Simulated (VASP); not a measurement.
# YN: molecular dynamics, part 3 of 3

What do the atoms of YN do when heated? The start is a cell from a database of measured crystal structures.

VASP 6.6.1; PBE; plane waves and PAW (Y_sv, N).

So far. Step 2 (Relax the host): The run ended after 3 ionic steps, 0.004 eV below its first step, once forces and stress met EDIFFG = -0.02.

## Step 3: Molecular dynamics (continued)

Second half of the stage. The pair distribution g(r) by r; read off at these points:

```csv
r (Å),Y-Y,Y-N,N-N
0.04,0,0,0
0.21,0,0,0
0.39,0,0,0
0.56,0,0,0
0.64,0,0,0
0.81,0,0,0
0.99,0,0,0
1.16,0,0,0
1.33,0,0,0
1.50,0,0,0
1.67,0,0,0
1.84,0,0,0
1.93,0,0.019,0
2.10,0,1.62,0
2.27,0,4.41,0
2.44,0,3.86,0
2.61,0,2.25,0
2.79,0,1.49,0
2.96,0,0.473,0.196
3.04,0,0.2,0.216
3.21,1.57,0,1.92
3.39,6.33,0.012,4.38
3.56,4.69,0.006,4.72
3.73,1.10,0.267,1.42
3.90,0.094,0.614,0.244
4.07,0,1.28,0.017
4.16,0,1.68,0.017
4.33,0,1.58,0.008
4.50,0.028,1.14,0.141
4.67,0.68,0.36,0.503
4.84,1.44,0.103,1.25
5.01,1.15,0.511,1.12
5.19,0.393,1.56,0.271
5.36,0,2.94,0.094
5.44,0,3.02,0.106
5.61,0.14,2.48,0.602
5.79,1.61,1.43,1.60
5.96,3.59,0.508,3.13
```

From every step, with the plain mean of all displacements taken off; figures from the saved frames alone differ a little. Mean square displacement against time:

```csv
time (fs),Y (Å²),N (Å²)
10,0.00610,0.0207
20,0.0224,0.0527
30,0.0441,0.0654
40,0.0647,0.065
50,0.0762,0.0580
60,0.0755,0.0566
70,0.0669,0.0633
80,0.058,0.0637
90,0.0528,0.0679
100,0.0495,0.0802
110,0.0452,0.0753
120,0.0435,0.0625
130,0.0464,0.0625
140,0.0511,0.0715
150,0.0526,0.0842
160,0.0508,0.0864
170,0.0498,0.0721
180,0.0525,0.0621
190,0.0561,0.0599
200,0.0562,0.0571
210,0.0547,0.0686
220,0.0558,0.0903
230,0.0611,0.0936
240,0.0678,0.0722
```

## Step 4: Molecular dynamics, bad settings

File INCAR:

```
SYSTEM = YN
PREC = Normal
ENCUT = 120
EDIFF = 1E-04
NELM = 60
ISMEAR = -1
SIGMA = 0.1551
LREAL = Auto
ALGO = Fast
GGA = PE
NBANDS = 120
LWAVE = .FALSE.
LCHARG = .FALSE.
NCORE = 4
IBRION = 0
NSW = 30
POTIM = 1
TEBEG = 600
MDALGO = 1
ANDERSEN_PROB = 0
ISYM = 0
NWRITE = 1
```

File POSCAR:

```
YN
1.0
    0.0000000000      4.9049660814      4.9049660814
    4.9049660814      0.0000000000      4.9049660814
    7.3574491221      7.3574491221      0.0000000000
Y N
12 12
Direct
    0.0000000000      0.0000000000      0.0000000000
    0.0000000000      0.0000000000      0.3333333333
    0.0000000000      0.0000000000      0.6666666667
    0.0000000000      0.5000000000      0.0000000000
    0.0000000000      0.5000000000      0.3333333333
    0.0000000000      0.5000000000      0.6666666667
    0.5000000000      0.0000000000      0.0000000000
    0.5000000000      0.0000000000      0.3333333333
    0.5000000000      0.0000000000      0.6666666667
    0.5000000000      0.5000000000      0.0000000000
    0.5000000000      0.5000000000      0.3333333333
    0.5000000000      0.5000000000      0.6666666667
    0.2500000000      0.2500000000      0.1666666667
    0.2500000000      0.2500000000      0.5000000000
    0.2500000000      0.2500000000      0.8333333333
    0.2500000000      0.7500000000      0.1666666667
    0.2500000000      0.7500000000      0.5000000000
    0.2500000000      0.7500000000      0.8333333333
    0.7500000000      0.2500000000      0.1666666667
    0.7500000000      0.2500000000      0.5000000000
    0.7500000000      0.2500000000      0.8333333333
    0.7500000000      0.7500000000      0.1666666667
    0.7500000000      0.7500000000      0.5000000000
    0.7500000000      0.7500000000      0.8333333333
```

File KPOINTS:

```
Automatic mesh
0
Gamma
1 1 1
0 0 0
```

Potentials, in the order of the species: Y_sv and N (PBE family, release 64).

On the command line:

```bash
$ mpirun -np 4 vasp_gam
```

What it wrote:

```text
[... set-up lines as in an earlier step ...]
 entering main loop
       N       E                     dE             d eps       ncg     rms          rms(c)
DAV:   1     0.640929665801E+03    0.64093E+03   -0.47039E+04   320   0.597E+02
DAV:   2    -0.182619123385E+03   -0.82355E+03   -0.78072E+03   296   0.216E+02
DAV:   3    -0.260142522008E+03   -0.77523E+02   -0.75063E+02   328   0.540E+01
DAV:   4    -0.265007172312E+03   -0.48647E+01   -0.48468E+01   320   0.126E+01
DAV:   5    -0.265226478618E+03   -0.21931E+00   -0.21927E+00   336   0.215E+00    0.118E+02
RMM:   6    -0.251914122725E+03    0.13312E+02   -0.78677E+00   243   0.714E+00    0.667E+01
RMM:   7    -0.246839292587E+03    0.50748E+01   -0.12327E+01   253   0.900E+00    0.573E+00
RMM:   8    -0.246853514626E+03   -0.14222E-01   -0.74809E-01   268   0.204E+00    0.167E+00
RMM:   9    -0.246850204092E+03    0.33105E-02   -0.96098E-02   290   0.593E-01    0.594E-01
RMM:  10    -0.246850762326E+03   -0.55823E-03   -0.24406E-02   282   0.346E-01    0.238E-01
RMM:  11    -0.246850498396E+03    0.26393E-03   -0.66519E-03   295   0.142E-01    0.112E-01
RMM:  12    -0.246850601032E+03   -0.10264E-03   -0.11042E-03   255   0.564E-02    0.395E-02
RMM:  13    -0.246850615755E+03   -0.14723E-04   -0.25917E-04   178   0.263E-02
      1 T=   600. E= -.24506709E+03 F= -.24685062E+03 E0= -.24650764E+03  EK= 0.17835E+01 SP= 0.00E+00 SK= 0.00E+00
 bond charge predicted
       N       E                     dE             d eps       ncg     rms          rms(c)
DAV:   1    -0.246837999823E+03    0.12601E-01   -0.25375E+00   272   0.427E+00    0.121E+00
RMM:   2    -0.246838492698E+03   -0.49288E-03   -0.86351E-02   249   0.749E-01    0.554E-01
RMM:   3    -0.246840284478E+03   -0.17918E-02   -0.13384E-02   329   0.247E-01    0.158E-01
RMM:   4    -0.246840773778E+03   -0.48930E-03   -0.29945E-03   379   0.102E-01    0.702E-02
RMM:   5    -0.246840834866E+03   -0.61088E-04   -0.80490E-04   276   0.456E-02
      2 T=   597. E= -.24506724E+03 F= -.24684083E+03 E0= -.24649775E+03  EK= 0.17736E+01 SP= 0.00E+00 SK= 0.00E+00
[... from here on, the cycles between the ionic steps are left out ...]
      3 T=   587. E= -.24506733E+03 F= -.24681283E+03 E0= -.24646925E+03  EK= 0.17455E+01 SP= 0.00E+00 SK= 0.00E+00
      4 T=   572. E= -.24506718E+03 F= -.24676755E+03 E0= -.24642350E+03  EK= 0.17004E+01 SP= 0.00E+00 SK= 0.00E+00
      5 T=   551. E= -.24506695E+03 F= -.24670646E+03 E0= -.24636162E+03  EK= 0.16395E+01 SP= 0.00E+00 SK= 0.00E+00
      6 T=   526. E= -.24506679E+03 F= -.24663163E+03 E0= -.24628595E+03  EK= 0.15648E+01 SP= 0.00E+00 SK= 0.00E+00
      7 T=   497. E= -.24506667E+03 F= -.24654552E+03 E0= -.24619863E+03  EK= 0.14788E+01 SP= 0.00E+00 SK= 0.00E+00
      8 T=   466. E= -.24506646E+03 F= -.24645105E+03 E0= -.24610322E+03  EK= 0.13846E+01 SP= 0.00E+00 SK= 0.00E+00
      9 T=   432. E= -.24506616E+03 F= -.24635139E+03 E0= -.24600242E+03  EK= 0.12852E+01 SP= 0.00E+00 SK= 0.00E+00
     10 T=   398. E= -.24506587E+03 F= -.24624989E+03 E0= -.24590016E+03  EK= 0.11840E+01 SP= 0.00E+00 SK= 0.00E+00
     11 T=   365. E= -.24506556E+03 F= -.24614993E+03 E0= -.24579934E+03  EK= 0.10844E+01 SP= 0.00E+00 SK= 0.00E+00
     12 T=   333. E= -.24506531E+03 F= -.24605481E+03 E0= -.24570383E+03  EK= 0.98949E+00 SP= 0.00E+00 SK= 0.00E+00
     13 T=   304. E= -.24506512E+03 F= -.24596751E+03 E0= -.24561611E+03  EK= 0.90239E+00 SP= 0.00E+00 SK= 0.00E+00
     14 T=   278. E= -.24506495E+03 F= -.24589070E+03 E0= -.24553950E+03  EK= 0.82575E+00 SP= 0.00E+00 SK= 0.00E+00
     15 T=   256. E= -.24506482E+03 F= -.24582658E+03 E0= -.24547569E+03  EK= 0.76177E+00 SP= 0.00E+00 SK= 0.00E+00
     16 T=   239. E= -.24506470E+03 F= -.24577672E+03 E0= -.24542659E+03  EK= 0.71202E+00 SP= 0.00E+00 SK= 0.00E+00
     17 T=   228. E= -.24506465E+03 F= -.24574210E+03 E0= -.24539297E+03  EK= 0.67745E+00 SP= 0.00E+00 SK= 0.00E+00
     18 T=   221. E= -.24506464E+03 F= -.24572304E+03 E0= -.24537544E+03  EK= 0.65840E+00 SP= 0.00E+00 SK= 0.00E+00
     19 T=   220. E= -.24506464E+03 F= -.24571917E+03 E0= -.24537331E+03  EK= 0.65453E+00 SP= 0.00E+00 SK= 0.00E+00
     20 T=   224. E= -.24506471E+03 F= -.24572949E+03 E0= -.24538581E+03  EK= 0.66478E+00 SP= 0.00E+00 SK= 0.00E+00
     21 T=   231. E= -.24506481E+03 F= -.24575234E+03 E0= -.24541101E+03  EK= 0.68753E+00 SP= 0.00E+00 SK= 0.00E+00
     22 T=   242. E= -.24506494E+03 F= -.24578561E+03 E0= -.24544694E+03  EK= 0.72067E+00 SP= 0.00E+00 SK= 0.00E+00
     23 T=   256. E= -.24506510E+03 F= -.24582679E+03 E0= -.24549093E+03  EK= 0.76169E+00 SP= 0.00E+00 SK= 0.00E+00
     24 T=   272. E= -.24506527E+03 F= -.24587308E+03 E0= -.24554014E+03  EK= 0.80781E+00 SP= 0.00E+00 SK= 0.00E+00
     25 T=   288. E= -.24506544E+03 F= -.24592154E+03 E0= -.24559158E+03  EK= 0.85610E+00 SP= 0.00E+00 SK= 0.00E+00
     26 T=   304. E= -.24506560E+03 F= -.24596923E+03 E0= -.24564223E+03  EK= 0.90363E+00 SP= 0.00E+00 SK= 0.00E+00
     27 T=   319. E= -.24506576E+03 F= -.24601332E+03 E0= -.24568916E+03  EK= 0.94756E+00 SP= 0.00E+00 SK= 0.00E+00
     28 T=   331. E= -.24506591E+03 F= -.24605128E+03 E0= -.24572981E+03  EK= 0.98537E+00 SP= 0.00E+00 SK= 0.00E+00
     29 T=   341. E= -.24506605E+03 F= -.24608093E+03 E0= -.24576192E+03  EK= 0.10149E+01 SP= 0.00E+00 SK= 0.00E+00
Information: wavefunction orthogonal band  119  0.8861
 bond charge predicted
 prediction of wavefunctions
       N       E                     dE             d eps       ncg     rms          rms(c)
DAV:   1    -0.246100324527E+03   -0.19434E-01   -0.33907E-03   296   0.136E+00    0.286E-02
RMM:   2    -0.246100518628E+03   -0.19410E-03   -0.20422E-03   297   0.852E-02    0.185E-02
RMM:   3    -0.246100549996E+03   -0.31368E-04   -0.34314E-04   204   0.334E-02
     30 T=   348. E= -.24506616E+03 F= -.24610055E+03 E0= -.24578371E+03  EK= 0.10344E+01 SP= 0.00E+00 SK= 0.00E+00
 bond charge predicted
 prediction of wavefunctions
 wavefunctions rotated
```

The job ended after 46 s (4 MPI ranks of AMD EPYC 7R43, shared host; peak memory 0.33 GiB).

OUTCAR, selected parts (step 4):

```text
 Found      1 irreducible k-points:

   dimension x,y,z NGX =    20 NGY =   20 NGZ =   28
   dimension x,y,z NGXF=    40 NGYF=   40 NGZF=   56

   ENCUT  =  120.0 eV   8.82 Ry    2.97 a.u.   6.20  6.20  9.29*2*pi/ulx,y,z

   NELECT =     192.0000    total number of electrons

 E-fermi :   5.7445

 k-point     1 :       0.0000    0.0000    0.0000
  band No.  band energies     occupation
    ...
     93       4.9055      1.99109
     94       5.0740      1.97383
     95       5.5303      1.59842
     96       5.5756      1.49629
     97       5.7821      0.87956
     98       6.3992      0.02895
     99       6.4532      0.02052
    100       6.5929      0.00839
    101       6.6461      0.00596
    102       7.8723      0.00000
    ...

  energy-cutoff  :      120.00
  volume of cell :      354.02
      direct lattice vectors                 reciprocal lattice vectors
     0.000000000  4.904966081  4.904966081    -0.101937504  0.101937504  0.101937504
     4.904966081  0.000000000  4.904966081     0.101937504 -0.101937504  0.101937504
     7.357449122  7.357449122  0.000000000     0.067958336  0.067958336 -0.067958336

 POSITION                                       TOTAL-FORCE (eV/Angst)
 -----------------------------------------------------------------------------------
      7.31813     12.20837      4.91178         0.439506      0.518493     -0.505405
      2.52372      7.40481      4.90747        -0.649836     -0.021950      0.090493
      4.85520      4.89772      0.05553         0.374208      0.382608     -1.077030
      2.46669      4.92164      7.29038        -0.330754     -0.460458      0.552687
      4.93357      2.51063      2.44486        -0.428246     -1.937073      0.270057
      7.36902      4.99717      2.44693        -0.131645     -1.847214      0.085714
      7.33648      9.75122      2.49073         0.183461      1.035601     -0.539144
      7.34665      4.91201      7.23093        -0.449644     -0.161747      1.530872
      4.93278      7.25716      2.47575        -0.211291      1.139402     -0.510374
      2.41190      2.55822      4.95009         0.596232     -1.010940     -0.313647
      4.85813      4.83448      4.85711         0.212457      0.252507      0.695006
      7.44308      7.36077      4.95765        -0.848340      0.053978     -0.189958
      2.45573      2.40317      2.51958        -0.204752     -0.068214     -0.071539
      4.92633      4.80472      2.46177        -0.385279      0.351030     -0.045007
      7.33901      7.29114      2.54934         0.284819      0.456254     -0.514506
      4.96097      2.40207      4.93270        -0.451177      0.337874     -0.066094
      7.31023      4.96844      4.91287        -0.020949     -0.035137     -0.525273
      9.79152      7.44499      4.91320         0.396588      0.057566     -0.307254
      2.40364      5.01879      4.84666        -0.008293     -0.070915      0.060613
      4.93027      7.35529      4.85302         0.385571      0.095233      0.741052
      7.30898      9.78639      4.91847         0.198001      0.397635      0.222394
      4.84898      4.86178      7.33753         0.476629     -0.184908      0.252106
      7.33037      7.30202      7.41003         0.209766      0.327306      0.135732
      9.77295      9.68345      7.39777         0.386222      0.412370      0.008057
 -----------------------------------------------------------------------------------
    total drift:                                0.023257      0.019301     -0.020450

  FREE ENERGIE OF THE ION-ELECTRON SYSTEM (eV)
  ---------------------------------------------------
  free  energy   TOTEN  =      -246.1005499959 eV

  energy  without entropy=     -245.4668686061  energy(sigma->0) =     -245.78370930

[... 3 parts as in an earlier step ...]

[... 1 further part left out ...]
```

CONTCAR:

```
YN
   1.00000000000000
     0.0000000000000000    4.9049660813999996    4.9049660813999996
     4.9049660813999996    0.0000000000000000    4.9049660813999996
     7.3574491221000002    7.3574491221000002    0.0000000000000000
  Y               N
    12    12
Direct
    -0.0008063002694312    0.0021961881283397   -0.0068084561311395
    -0.0021784019146953    0.0026889014700922    0.3412232192026396
     0.0099959134571421    0.0013256924348797    0.6590183731534793
    -0.0065863290000457    0.4929122341174771    0.0066565913046184
     0.0022342881710980    0.4962106258310390    0.3397473724366373
     0.0076533919714329    0.4912148556199181    0.6740963684379091
     0.5000512298119694    0.0077456683615383   -0.0080143188528318
     0.4889219888878236   -0.0147161220651079    0.3416765573067608
     0.4893138821809047    0.0154304488297627    0.6601601845801848
     0.5195158350113013    0.4896845217177237    0.0013608298296326
     0.4927114087967187    0.4975321190765179    0.3286124194080416
     0.4969798552887723    0.5137601647665773    0.6691319095948475
     0.2514821489860298    0.2621980329464699    0.1589763439605753
     0.2385500945355514    0.2633427082752794    0.4940084605952250
     0.2549939540334930    0.2647537127414679    0.8209914452051046
     0.2419787139187242    0.7636745633562831    0.1651624189274968
     0.2620903237247758    0.7395214034493965    0.5005675552581449
     0.2616398979986035    0.7400390299360105    0.8374721169911084
     0.7606384586086051    0.2274742246919274    0.1750445907897768
     0.7419052206279754    0.2475044395295234    0.5051026142432132
     0.7539174785835926    0.2488355690144645    0.8275225098010561
     0.7492739572223588    0.7466651962183821    0.1612805913226406
     0.7524706560826190    0.7582501566064594    0.4908194565682581
     0.7449860996551558    0.7632342187403494    0.8194843986319502
```

The fault in the input: cutoff far too low. The run ended without an error.

## Step 5: Summary of results

| Quantity | Value |
| --- | --- |
| stage 1 (nve, 1800 to 1800 K) | mean temperature over the second half 1197 K |

**Reading.** Over the second half of the last stage the temperature averages 1197 K (started at 1800 K, with no thermostat). The stage lasts 249 fs, and over its second half the mean square displacements average 0.055 Å² for Y and 0.073 Å² for N. In the last stage all atoms vibrate about fixed places. The run is short and the cell small, so averages carry sampling noise and a crystal can overheat past its melting point. Pair distances beyond half the cell's width count periodic images.

[Lines on the potential files, build, host, timing and source positions are cut from VASP's logs without a mark.]

[Logs are printed without paths, hosts, clocks, repeated set-up lines and the standing remarks that a program may print on its own settings, such as how far it seeks lower states.]

[Hosts, paths, dates, database ids (printed as entryN), source tags and the programs' standing remarks are cut or masked in the printed files.]

[Runs that stopped without an error message from VASP are left out.]
